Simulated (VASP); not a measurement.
# LaMg3 (P4/mmm) in VASP: notebook, part 2 of 2

VASP 6.6.1. Earlier steps stand in the parts before.

## (3) Single point, LDA

This run uses another cell than the first one, of 26.93 Å³/atom, 1.021 times its volume.

File INCAR:

```
PREC = Accurate
ENCUT = 520
EDIFF = 1E-6
ISMEAR = 1
SIGMA = 0.15
LREAL = F
LASPH = T
NELM = 60
ALGO = Normal
ISIF = 2
LWAVE = F
LCHARG = F
NBANDS = 16
```

File KPOINTS:

```
Automatic mesh
0
Gamma
  5 5 5
```

File POSCAR:

```
LaMg3
1.0
    4.6884200855      0.0000000000      0.0000000000
    0.0000000000      4.6884200855      0.0000000000
    0.0000000000      0.0000000000      4.8997369738
La Mg
1 3
Direct
    0.0000000000      0.0000000000      0.0000000000
    0.5000000000      0.0000000000      0.5000000000
    0.5000000000      0.5000000000      0.0000000000
    0.0000000000      0.5000000000      0.5000000000
```

Potentials or basis: VASP PAW LDA potentials, release 64 (La, Mg).

Launch:

```sh
$ cat potpaw_LDA.64/La/POTCAR potpaw_LDA.64/Mg/POTCAR > POTCAR
$ mpirun -np 1 vasp_std > vasp.out
```

OUTCAR:

```text
PREC = Accurate
   ENCUT = 520
   EDIFF = 1E-6
   ISMEAR = 1
   LREAL = F
   LASPH = T
   NELM = 60
   ISIF = 2

 ion  position               nearest neighbor table
   1  0.000  0.000  0.000-   3 3.32   3 3.32   3 3.32   3 3.32   4 3.39   2 3.39   4 3.39   4 3.39
                             2 3.39   4 3.39   2 3.39   2 3.39
   2  0.500  0.000  0.500-   4 3.32   4 3.32   4 3.32   4 3.32   3 3.39   3 3.39   3 3.39   3 3.39
                             1 3.39   1 3.39   1 3.39   1 3.39
   3  0.500  0.500  0.000-   1 3.32   1 3.32   1 3.32   1 3.32   4 3.39   2 3.39   2 3.39   2 3.39
                             4 3.39   4 3.39   4 3.39   2 3.39
   4  0.000  0.500  0.500-   2 3.32   2 3.32   2 3.32   2 3.32   3 3.39   1 3.39   1 3.39   1 3.39
                             3 3.39   3 3.39   3 3.39   1 3.39

  LATTYP: Found a simple tetragonal cell.
 ALAT       =     4.6884200855
 C/A-ratio  =     1.0450720892

  Lattice vectors:

 A1 = (   4.6884200855,   0.0000000000,   0.0000000000)
 A2 = (   0.0000000000,   4.6884200855,   0.0000000000)
 A3 = (   0.0000000000,   0.0000000000,   4.8997369738)

Analysis of symmetry for initial positions (statically):
[... 173 lines left out ...]
 val. band max:        3.8998136927   @ k =   0.0000   0.0000   0.4000
 cond. band min:       3.9692527414   @ k =   0.2000   0.2000   0.0000
 fundamental gap:      0.0694390487
 Fermi energy:         3.9379126314

 k-point     1 :       0.0000    0.0000    0.0000
  band No.  band energies     occupation
      1     -28.6579      2.00000
      2     -12.4055      2.00000
      3     -12.3860      2.00000
      4     -12.3860      2.00000
      5      -1.6653      2.00000
      6       2.6046      2.00000
[... 319 lines left out ...]
      3     -12.4723      2.00000
      4     -12.4523      2.00000
      5       1.0347      2.00000
      6       1.7281      2.00000
[... 8 lines left out ...]
     15       5.7131     -0.00000
     16       5.7247     -0.00000

------------------------ aborting loop because EDIFF is reached ----------------------------------------

  FORCE on cell =-STRESS in cart. coord.  units (eV):
  Direction    XX          YY          ZZ          XY          YZ          ZX
  --------------------------------------------------------------------------------------
  -------------------------------------------------------------------------------------
  Total       -0.8258245     -0.8258245     -0.9577234      0.0000000     -0.0000000      0.0000000
  in kB      -12.2849259    -12.2849259    -14.2470480      0.0000000     -0.0000000      0.0000000
  external PRESSURE =     -12.9389666 kB  Pullay stress =       0.0000000 kB

 VOLUME and BASIS-vectors are now :
 -----------------------------------------------------------------------------
  energy-cutoff  :      520.00
  volume of cell :      107.70
      direct lattice vectors                 reciprocal lattice vectors
     4.688420085  0.000000000  0.000000000     0.213291467  0.000000000  0.000000000
     0.000000000  4.688420085  0.000000000     0.000000000  0.213291467  0.000000000
     0.000000000  0.000000000  4.899736974     0.000000000  0.000000000  0.204092588

 POSITION                                       TOTAL-FORCE (eV/Angst)
 -----------------------------------------------------------------------------------
      0.00000      0.00000      0.00000         0.000000      0.000000      0.000000
      2.34421      0.00000      2.44987         0.000000      0.000000      0.000000
      2.34421      2.34421      0.00000         0.000000      0.000000      0.000000
      0.00000      2.34421      2.44987         0.000000      0.000000      0.000000
 -----------------------------------------------------------------------------------
    total drift:                                0.000000     -0.000000     -0.000000

  FREE ENERGIE OF THE ION-ELECTRON SYSTEM (eV)
  ---------------------------------------------------
  free  energy   TOTEN  =       -11.1735720693 eV

  energy  without entropy=      -11.1774210292  energy(sigma->0) =      -11.17485506
```

OSZICAR:

```text
N       E                     dE             d eps       ncg     rms          rms(c)
DAV:   1     0.119031154863E+03    0.11903E+03   -0.53567E+03   576   0.105E+03
DAV:   2     0.297031478657E+01   -0.11606E+03   -0.10947E+03   752   0.165E+02
DAV:   3    -0.106937638173E+02   -0.13664E+02   -0.13230E+02   800   0.808E+01
DAV:   4    -0.115883238362E+02   -0.89456E+00   -0.88267E+00  1072   0.183E+01
DAV:   5    -0.116050840146E+02   -0.16760E-01   -0.16615E-01   728   0.266E+00    0.303E+00
DAV:   6    -0.112232770192E+02    0.38181E+00   -0.16596E+00  1024   0.631E+00    0.168E+00
DAV:   7    -0.111849982229E+02    0.38279E-01   -0.90808E-02   816   0.148E+00    0.857E-01
DAV:   8    -0.111740616465E+02    0.10937E-01   -0.33255E-02  1032   0.111E+00    0.110E-01
DAV:   9    -0.111736596177E+02    0.40203E-03   -0.18968E-03   712   0.215E-01    0.560E-02
DAV:  10    -0.111735790915E+02    0.80526E-04   -0.43938E-04  1032   0.114E-01    0.143E-02
DAV:  11    -0.111735719259E+02    0.71656E-05   -0.57800E-05  1000   0.544E-02    0.339E-03
DAV:  12    -0.111735720693E+02   -0.14343E-06   -0.16594E-06   760   0.740E-03
   1 F= -.11173572E+02 E0= -.11174855E+02  d E =0.384896E-02
```

It took 33 s on 1 thread of Intel Xeon Platinum 8259CL at 2.50GHz (Skylake/Cascade Lake), shared host; peak memory 0.19 GiB.

Results:

```yaml
Free_energy: -11.1736 eV
Pressure: -1.3 GPa
```

Levels at points of the mesh, in eV from the Fermi level:
```tsv
k point	band 4	band 5	band 6	band 7	band 8	band 9	band 10	band 11	band 12	band 13
(0.00, 0.00, 0.00)	-16.32	-5.60	-1.33	-1.11	0.42	0.76	0.76	1.54	1.55	1.55
```

Caveat: spin-orbit coupling is left out, which moves the levels of the heavy elements.
